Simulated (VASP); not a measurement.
# CoPd3 (Pm-3m) in VASP: further runs

Runs on CoPd3. Level: PBEsol. Tasks: single point.

Program: VASP 6.6.1. These are calculated values, not measurements. Logs are shortened: lines on timing, memory, paths and dates and some standing lists are left out, and cuts for length are marked.

## 1. The cell of the first run

The structure is cubic, space group Pm-3m (No. 221). Conventional cell: a = 3.850 Å, b = 3.850 Å, c = 3.850 Å, α = 90.00°, β = 90.00°, γ = 90.00°. Within 3.6 Å of Pd (site symmetry 4/mmm) lie 8 Pd at 2.72 Å and 4 Co at 2.72 Å. Co (site symmetry m-3m) has 12 Pd at 2.72 Å within 3.6 Å.

## 2. Single point, PBEsol, collinear spin, ferromagnetic start

Contents of INCAR:

```
SYSTEM = CoPd3
PREC = Accurate
ENCUT = 520
EDIFF = 1E-6
ISMEAR = -1
SIGMA = 0.05
LREAL = .FALSE.
LASPH = .TRUE.
NELM = 150
ALGO = Normal
ISIF = 2
LWAVE = .FALSE.
LCHARG = .FALSE.
ISPIN = 2
MAGMOM = 0 0 0 2
LORBIT = 11
LMAXMIX = 4
GGA = PS
NBANDS = 32
```

Contents of KPOINTS:

```
Automatic mesh
0
G
  7 7 7
  0 0 0
```

Contents of POSCAR:

```
CoPd3
1.0
    3.8503748500      0.0000000000      0.0000000000
    0.0000000000      3.8503748500      0.0000000000
    0.0000000000      0.0000000000      3.8503748500
Pd Co
3 1
Direct
    0.5000000000      0.5000000000      0.0000000000
    0.5000000000      0.0000000000      0.5000000000
    0.0000000000      0.5000000000      0.5000000000
    0.0000000000      0.0000000000      0.0000000000
```

Potentials or basis: VASP PAW PBE potentials, release 64 (Pd, Co).

Started as:

```bash
> cat potpaw_PBE.64/Pd/POTCAR potpaw_PBE.64/Co/POTCAR > POTCAR
> mpirun -np 1 vasp_std > vasp.out
```

OUTCAR:

```text
SYSTEM = CoPd3
   PREC = Accurate
   ENCUT = 520
   EDIFF = 1E-6
   ISMEAR = -1
   LREAL = .FALSE.
   LASPH = .TRUE.
   NELM = 150
   ISIF = 2
   ISPIN = 2
   LORBIT = 11
   GGA = PS

 ion  position               nearest neighbor table
   1  0.500  0.500  0.000-   2 2.72   3 2.72   4 2.72   2 2.72   3 2.72   2 2.72   4 2.72   2 2.72
                             3 2.72   4 2.72   3 2.72   4 2.72
   2  0.500  0.000  0.500-   1 2.72   3 2.72   4 2.72   1 2.72   4 2.72   1 2.72   3 2.72   1 2.72
                             3 2.72   4 2.72   4 2.72   3 2.72
   3  0.000  0.500  0.500-   1 2.72   2 2.72   4 2.72   1 2.72   4 2.72   2 2.72   4 2.72   4 2.72
                             1 2.72   2 2.72   1 2.72   2 2.72
   4  0.000  0.000  0.000-   1 2.72   2 2.72   3 2.72   2 2.72   3 2.72   1 2.72   3 2.72   3 2.72
                             1 2.72   2 2.72   2 2.72   1 2.72

  LATTYP: Found a simple cubic cell.
 ALAT       =     3.8503748500

  Lattice vectors:

 A1 = (   3.8503748500,   0.0000000000,   0.0000000000)
 A2 = (   0.0000000000,   3.8503748500,   0.0000000000)
 A3 = (   0.0000000000,   0.0000000000,   3.8503748500)

Analysis of symmetry for initial positions (statically):
=====================================================================
 Subroutine PRICEL returns:
 Original cell was already a primitive cell.

 Routine SETGRP: Setting up the symmetry group for a
 simple cubic supercell.

 Subroutine GETGRP returns: Found 48 space group operations
 (whereof 48 operations were pure point group operations)
 out of a pool of 48 trial point group operations.

The static configuration has the point symmetry O_h .

Analysis of symmetry for dynamics (positions and initial velocities):
=====================================================================
 Subroutine PRICEL returns:
 Original cell was already a primitive cell.

 Routine SETGRP: Setting up the symmetry group for a
 simple cubic supercell.

 Subroutine GETGRP returns: Found 48 space group operations
 (whereof 48 operations were pure point group operations)
 out of a pool of 48 trial point group operations.

The dynamic configuration has the point symmetry O_h .

Analysis of structural, dynamic, and magnetic symmetry:
=====================================================================
 Subroutine PRICEL returns:
 Original cell was already a primitive cell.

 Routine SETGRP: Setting up the symmetry group for a
 simple cubic supercell.

 Subroutine GETGRP returns: Found 48 space group operations
 (whereof 48 operations were pure point group operations)
 out of a pool of 48 trial point group operations.

The overall configuration has the point symmetry O_h .

 Subroutine INISYM returns: Found 48 space group operations
 (whereof 48 operations are pure point group operations),
 and found     1 'primitive' translations

----------------------------------------------------------------------------------------

                                     Primitive cell

  volume of cell :      57.0833

  direct lattice vectors                    reciprocal lattice vectors
     3.850374850  0.000000000  0.000000000     0.259714973  0.000000000  0.000000000
     0.000000000  3.850374850  0.000000000     0.000000000  0.259714973  0.000000000
     0.000000000  0.000000000  3.850374850     0.000000000  0.000000000  0.259714973

  length of vectors
     3.850374850  3.850374850  3.850374850     0.259714973  0.259714973  0.259714973

  position of ions in fractional coordinates (direct lattice)
     0.500000000  0.500000000  0.000000000
     0.500000000  0.000000000  0.500000000
     0.000000000  0.500000000  0.500000000
     0.000000000  0.000000000  0.000000000

  ion indices of the primitive-cell ions
   primitive index   ion index
                 1           1
                 2           2
                 3           3
                 4           4

----------------------------------------------------------------------------------------

 KPOINTS: Automatic mesh

Automatic generation of k-mesh.
 Grid dimensions read from file:
 generate k-points for:    7    7    7

 Generating k-lattice:

  Cartesian coordinates                     Fractional coordinates (reciprocal lattice)
     0.037102139  0.000000000  0.000000000     0.142857143  0.000000000  0.000000000
     0.000000000  0.037102139  0.000000000     0.000000000  0.142857143  0.000000000
     0.000000000  0.000000000  0.037102139     0.000000000  0.000000000  0.142857143

  Length of vectors
     0.037102139  0.037102139  0.037102139

  Shift w.r.t. Gamma in fractional coordinates (k-lattice)
     0.000000000  0.000000000  0.000000000

 Subroutine IBZKPT returns following result:
 ===========================================

 Found     20 irreducible k-points:

 Following reciprocal coordinates:
            Coordinates               Weight
  0.000000  0.000000  0.000000      1.000000
  0.142857  0.000000  0.000000      6.000000
  0.285714  0.000000  0.000000      6.000000
  0.428571  0.000000  0.000000      6.000000
  0.142857  0.142857  0.000000     12.000000
  0.285714  0.142857  0.000000     24.000000
[... 12 lines left out ...]
  0.428571  0.428571  0.285714     24.000000
  0.428571  0.428571  0.428571      8.000000
   k-points           NKPTS =     20   k-points in BZ     NKDIM =     20   number of bands    NBANDS=     32
   number of dos      NEDOS =    301   number of ions     NIONS =      4
   total plane-waves  NPLWV =  27000
   dimension x,y,z NGX =    30 NGY =   30 NGZ =   30
   dimension x,y,z NGXF=    60 NGYF=   60 NGZF=   60
   ions per type =               3   1
   NGX,Y,Z   is equivalent  to a cutoff of  12.95, 12.95, 12.95 a.u.
   NGXF,Y,Z  is equivalent  to a cutoff of  25.91, 25.91, 25.91 a.u.
 SYSTEM =  CoPd3
   PREC   = accura    normal or accurate (medium, high low for compatibility)
   ISTART =      0    job   : 0-new  1-cont  2-samecut
   ICHARG =      2    charge: 1-file 2-atom 10-const
   ISPIN  =      2    spin polarized calculation?
   LNONCOLLINEAR =      F non collinear calculations
   LSORBIT =      F    spin-orbit coupling
   LASPH  =      T    aspherical Exc in radial PAW
   ENCUT  =  520.0 eV  38.22 Ry    6.18 a.u.   7.16  7.16  7.16*2*pi/ulx,y,z
   NELM   =    150;   NELMIN=  2; NELMDL= -5     # of ELM steps
   EDIFF  = 0.1E-05   stopping-criterion for ELM
   LREAL  =      F    real-space projection
   EDIFFG = 0.1E-04   stopping-criterion for IOM
   NSW    =      0    number of steps for IOM
   IBRION =     -1    ionic relax: 0-MD 1-quasi-New 2-CG
   NFREE  =      0    steps in history (QN), initial steepest desc. (CG)
   ISIF   =      2    stress and relaxation
   ISYM   =      2    0-nonsym 1-usesym 2-fastsym
   POTIM  = 0.5000    time-step for ionic-motion
   TEBEG  =    0.0;   TEEND  =   0.0 temperature during run
   PSTRESS=    0.0 pullay stress
   NELECT =      39.0000    total number of electrons
   NUPDOWN=      -1.0000    fix difference up-down
   EMIN   =  10.00;   EMAX   =-10.00  energy-range for DOS
   EFERMI =   0.00;   METHOD = LEGACY
   ISMEAR =    -1;   SIGMA  =   0.05  broadening in eV -4-tet -1-fermi 0-gaus
   EFERMI_NEDOS =   21; number of points for ismear=-14 and -15
   IALGO  =     38    algorithm
   IMIX   =      4    mixing-type and parameters
     AMIX     =   0.40;   BMIX     =  1.00
     AMIX_MAG =   1.60;   BMIX_MAG =  1.00
  volume/ion in A,a.u.               =      14.27        96.30
  Fermi-wavevector in a.u.,A,eV,Ry     =   1.441872  2.724743 28.286440  2.078995
  Thomas-Fermi vector in A             =   2.560456
   LORBIT       =     11    0 simple, 1 ext, 2 COOP (PROOUT), +10 PAW based schemes
   GGA     = PS    functional components
   LHFCALC =     F    Hartree Fock is set to
   AEXX    =    0.0000 exact exchange contribution
   IVDW    =     0    specifies the selected vdW correction
   LEPSILON=     F    determine dielectric tensor
   LRPA    =     F    only Hartree local field effects (RPA)
 spin polarized calculation
  energy-cutoff  :      520.00
  volume of cell :       57.08
 maximum number of plane-waves:      1551
 NGX is ok and might be reduce to    30
   NGX = 15   NGY = 15   NGZ = 15

 number of electron      39.0000015 magnetization       3.0121720

 Free energy of the ion-electron system (eV)
  ---------------------------------------------------
  ext. energy  EPLUGINS =         0.00000000
  ---------------------------------------------------
  free energy    TOTEN  =       -25.37088524 eV

  energy without entropy =      -25.32117694  energy(sigma->0) =      -25.34603109

 E-fermi :   9.4661     XC(G=0): -13.2074

 val. band max:        9.4346524204   @ k =   0.2857   0.1429   0.0000
 cond. band min:       9.4857303824   @ k =   0.4286   0.4286   0.4286
 fundamental gap:      0.0510779620
 Fermi energy:         9.4660975580

 spin component 1

 k-point     1 :       0.0000    0.0000    0.0000
  band No.  band energies     occupation
      1       1.7916      1.00000
      2       3.5549      1.00000
      3       4.1845      1.00000
      4       4.1845      1.00000
      5       4.2469      1.00000
      6       4.2469      1.00000
[... 669 lines left out ...]
     30      26.4902      0.00000
     31      26.4902      0.00000
 Fermi energy:         9.4660975580

 spin component 2

 k-point     1 :       0.0000    0.0000    0.0000
  band No.  band energies     occupation
      1       1.8457      1.00000
      2       3.7064      1.00000
      3       4.5413      1.00000
      4       4.5413      1.00000
      5       4.5934      1.00000
      6       4.5934      1.00000
[... 669 lines left out ...]
     30      26.4771      0.00000
     31      26.4771      0.00000
 [bands above 31 left out]

------------------------ aborting loop because EDIFF is reached ----------------------------------------

  FORCE on cell =-STRESS in cart. coord.  units (eV):
  Direction    XX          YY          ZZ          XY          YZ          ZX
  --------------------------------------------------------------------------------------
  -------------------------------------------------------------------------------------
  Total       -2.7564231     -2.7564231     -2.7564231      0.0000000      0.0000000      0.0000000
  in kB      -77.3655161    -77.3655161    -77.3655161      0.0000000      0.0000000      0.0000000
  external PRESSURE =     -77.3655161 kB  Pullay stress =       0.0000000 kB

 VOLUME and BASIS-vectors are now :
 -----------------------------------------------------------------------------
  energy-cutoff  :      520.00
  volume of cell :       57.08
      direct lattice vectors                 reciprocal lattice vectors
     3.850374850  0.000000000  0.000000000     0.259714973  0.000000000  0.000000000
     0.000000000  3.850374850  0.000000000     0.000000000  0.259714973  0.000000000
     0.000000000  0.000000000  3.850374850     0.000000000  0.000000000  0.259714973

 POSITION                                       TOTAL-FORCE (eV/Angst)
 -----------------------------------------------------------------------------------
      1.92519      1.92519      0.00000         0.000000      0.000000      0.000000
      1.92519      0.00000      1.92519         0.000000      0.000000      0.000000
      0.00000      1.92519      1.92519         0.000000      0.000000      0.000000
      0.00000      0.00000      0.00000         0.000000      0.000000      0.000000
 -----------------------------------------------------------------------------------
    total drift:                                0.000000      0.000000     -0.000000

  FREE ENERGIE OF THE ION-ELECTRON SYSTEM (eV)
  ---------------------------------------------------
  free  energy   TOTEN  =       -25.3708852447 eV

  energy  without entropy=      -25.3211769351  energy(sigma->0) =      -25.34603109

 total charge

# of ion       s       p       d       tot
------------------------------------------
    1        0.498   0.511   8.462   9.472
    2        0.498   0.511   8.462   9.472
    3        0.498   0.511   8.462   9.472
    4        0.400   0.359   7.130   7.890
--------------------------------------------------
tot          1.896   1.893  32.516  36.305

 magnetization (x)

# of ion       s       p       d       tot
------------------------------------------
    1       -0.010  -0.029   0.366   0.326
    2       -0.010  -0.029   0.366   0.326
    3       -0.010  -0.029   0.366   0.326
    4        0.003   0.004   2.028   2.036
--------------------------------------------------
tot         -0.028  -0.084   3.126   3.014
```

Run time: 70 s. Hardware: 1 thread of Intel Xeon Platinum 8488C (Sapphire Rapids), shared host; peak memory 0.21 GiB.

Results:

```
Free energy                                           : -25.3709 eV
Pressure                                              : -7.7 GPa
Band gap on the k mesh                                : zero (filled and empty bands overlap)
Net moment                                            : 3.01 μB per cell
Site moments                                          : Pd +0.33; Co +2.04 μB
Valence electrons inside the program's atomic spheres : Pd 9.47; Co 7.89
```

Caveat: the cell stands under tension; the PAW data sets were made with another functional, which shifts forces and pressure a little.

## 3. Single point, PBEsol, collinear spin, ferromagnetic start (14.56 Å³/atom)

This run uses another cell than the first one, of 14.56 Å³/atom.

Contents of INCAR:

```
SYSTEM = CoPd3
ALGO = Fast
EDIFF = 1E-7
ENCUT = 520
GGA = PS
ISIF = 2
ISMEAR = -1
ISPIN = 2
LASPH = .True.
LCHARG = .False.
LMAXMIX = 4
LORBIT = 11
LREAL = .False.
LWAVE = .False.
MAGMOM = 0 0 0 2
NBANDS = 32
NELM = 150
PREC = Accurate
SIGMA = 0.05
```

Contents of KPOINTS:

```
k-points
0
Gamma
  7 7 7
  0 0 0
```

Contents of POSCAR:

```
CoPd3
1.0
    3.8758747643      0.0000000000      0.0000000000
    0.0000000000      3.8758747643      0.0000000000
    0.0000000000      0.0000000000      3.8758747643
Pd Co
3 1
Direct
    0.5000000000      0.5000000000      0.0000000000
    0.5000000000      0.0000000000      0.5000000000
    0.0000000000      0.5000000000      0.5000000000
    0.0000000000      0.0000000000      0.0000000000
```

Potentials or basis: VASP PAW PBE potentials, release 64 (Pd, Co).

Started as:

```bash
> cat potpaw_PBE.64/Pd/POTCAR potpaw_PBE.64/Co/POTCAR > POTCAR
> mpirun -np 1 vasp_std > vasp.out
```

OUTCAR:

```text
SYSTEM = CoPd3
   EDIFF = 1E-7
   ENCUT = 520
   GGA = PS
   ISIF = 2
   ISMEAR = -1
   ISPIN = 2
   LASPH = .True.
   LORBIT = 11
   LREAL = .False.
   NELM = 150
   PREC = Accurate

 ion  position               nearest neighbor table
   1  0.500  0.500  0.000-   2 2.74   3 2.74   4 2.74   2 2.74   3 2.74   2 2.74   4 2.74   2 2.74
                             3 2.74   4 2.74   3 2.74   4 2.74
   2  0.500  0.000  0.500-   1 2.74   3 2.74   4 2.74   1 2.74   4 2.74   1 2.74   3 2.74   1 2.74
                             3 2.74   4 2.74   4 2.74   3 2.74
   3  0.000  0.500  0.500-   1 2.74   2 2.74   4 2.74   1 2.74   4 2.74   2 2.74   4 2.74   4 2.74
                             1 2.74   2 2.74   1 2.74   2 2.74
   4  0.000  0.000  0.000-   1 2.74   2 2.74   3 2.74   2 2.74   3 2.74   1 2.74   3 2.74   3 2.74
                             1 2.74   2 2.74   2 2.74   1 2.74

  LATTYP: Found a simple cubic cell.
 ALAT       =     3.8758747643

  Lattice vectors:

 A1 = (   3.8758747643,   0.0000000000,   0.0000000000)
 A2 = (   0.0000000000,   3.8758747643,   0.0000000000)
 A3 = (   0.0000000000,   0.0000000000,   3.8758747643)

[... 1565 lines left out ...]
  --------------------------------------------------------------------------------------
  -------------------------------------------------------------------------------------
  Total       -3.9363393     -3.9363393     -3.9363393     -0.0000000      0.0000000      0.0000000
  in kB     -108.3163205   -108.3163205   -108.3163205     -0.0000000      0.0000000      0.0000000
  external PRESSURE =    -108.3163205 kB  Pullay stress =       0.0000000 kB

 VOLUME and BASIS-vectors are now :
 -----------------------------------------------------------------------------
  energy-cutoff  :      520.00
  volume of cell :       58.22
      direct lattice vectors                 reciprocal lattice vectors
     3.875874764  0.000000000  0.000000000     0.258006272  0.000000000  0.000000000
     0.000000000  3.875874764  0.000000000     0.000000000  0.258006272  0.000000000
     0.000000000  0.000000000  3.875874764     0.000000000  0.000000000  0.258006272

 POSITION                                       TOTAL-FORCE (eV/Angst)
 -----------------------------------------------------------------------------------
      1.93794      1.93794      0.00000         0.000000      0.000000      0.000000
      1.93794      0.00000      1.93794         0.000000      0.000000      0.000000
      0.00000      1.93794      1.93794         0.000000      0.000000      0.000000
      0.00000      0.00000      0.00000         0.000000      0.000000      0.000000
 -----------------------------------------------------------------------------------
    total drift:                                0.000000      0.000000     -0.000000

  FREE ENERGIE OF THE ION-ELECTRON SYSTEM (eV)
  ---------------------------------------------------
  free  energy   TOTEN  =       -25.3046435258 eV

  energy  without entropy=      -25.2531058161  energy(sigma->0) =      -25.27887467

 total charge

# of ion       s       p       d       tot
------------------------------------------
    1        0.488   0.490   8.453   9.431
    2        0.488   0.490   8.453   9.431
    3        0.488   0.490   8.453   9.431
    4        0.394   0.346   7.119   7.859
--------------------------------------------------
tot          1.860   1.817  32.477  36.154

 magnetization (x)

# of ion       s       p       d       tot
------------------------------------------
    1       -0.010  -0.029   0.365   0.326
    2       -0.010  -0.029   0.365   0.326
    3       -0.010  -0.029   0.365   0.326
    4        0.003   0.004   2.047   2.055
--------------------------------------------------
tot         -0.028  -0.082   3.143   3.033
```

Wall time 78 s (1 thread of Intel Xeon Platinum 8488C (Sapphire Rapids), shared host); peak memory 0.21 GiB.

What came out:

| Property | Result |
| --- | --- |
| Free energy | -25.3046 eV |
| Pressure | -10.8 GPa |
| Band gap on the k mesh | zero (filled and empty bands overlap) |
| Net moment | 3.02 μB per cell |
| Site moments | Pd +0.33; Co +2.06 μB |
| Valence electrons inside the program's atomic spheres | Pd 9.43; Co 7.86 |

Caveat: the cell stands under tension; the PAW data sets were made with another functional, which shifts forces and pressure a little.

(Part 1 of 3 ends here.)

The gap in the log of VASP goes by the Fermi energy; the results here count the filled bands.